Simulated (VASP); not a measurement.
A run of VASP 6.6.1 is set up as follows.

INCAR

```
SYSTEM = CsMg3
PREC = Accurate
ENCUT = 600
EDIFF = 1E-7
ISMEAR = -1
SIGMA = 0.05
LREAL = .False.
LASPH = .True.
NELM = 60
ALGO = Normal
ISIF = 3
LWAVE = .False.
LCHARG = .False.
GGA = RE
IBRION = 2
NSW = 60
EDIFFG = -0.02
```

KPOINTS

```
Automatic mesh
0
Gamma
  5 5 3
  0 0 0
```

POSCAR

```
CsMg3
1.0
    3.7526040000      0.0000000000      0.0000000000
    0.0000000000      4.9007570000      0.0000000000
    0.0000000000      0.0000000000      8.4345170000
Cs Mg
1 3
Direct
    0.5000000000      0.0000000000      0.1375930000
    0.5000000000      0.5000000000      0.7490380000
    0.0000000000      0.5000000000      0.4491800000
    0.0000000000      0.0000000000      0.6641890000
```

Potentials or basis: VASP PAW PBE potentials, release 64 (Cs_sv, Mg).

Command:

```console
$ cat potpaw_PBE.64/Cs_sv/POTCAR potpaw_PBE.64/Mg/POTCAR > POTCAR
$ mpirun -np 1 vasp_std > vasp.out
```

Estimate the space group after relaxing (to 0.05 Å).

Pmm2 (No. 25).

Estimate the relaxed volume.

39.83 Å³/atom.

Predict the relaxed cell.

a = 3.681 Å, b = 5.086 Å, c = 8.510 Å, α = 90.00°, β = 90.00°, γ = 90.00°.

Step by step:
```csv
step,energy change (eV),largest force (eV/Å),pressure (GPa),volume (Å³)
1,0.0000,0.0856,0.48,155.12
2,-0.0218,0.0508,0.19,157.74
3,-0.0306,0.0836,-0.19,161.45
4,-0.0309,0.0751,-0.14,160.88
5,-0.0323,0.0577,-0.07,160.08
6,-0.0330,0.0319,0.03,158.99
7,-0.0334,0.0235,0.03,159.09
8,-0.0340,0.0015,0.04,159.34
```

Caveat: the PAW data sets were made with another functional, which shifts forces and pressure a little. The run has no spin-orbit coupling, so splittings on Cs are missing.

Timing: the revPBE cell relaxation behind this (4 atoms in its input) took 92 s of wall time on one MPI rank of Intel Xeon 6975P-C (Granite Rapids). The host was shared with other jobs, which can slow a run.
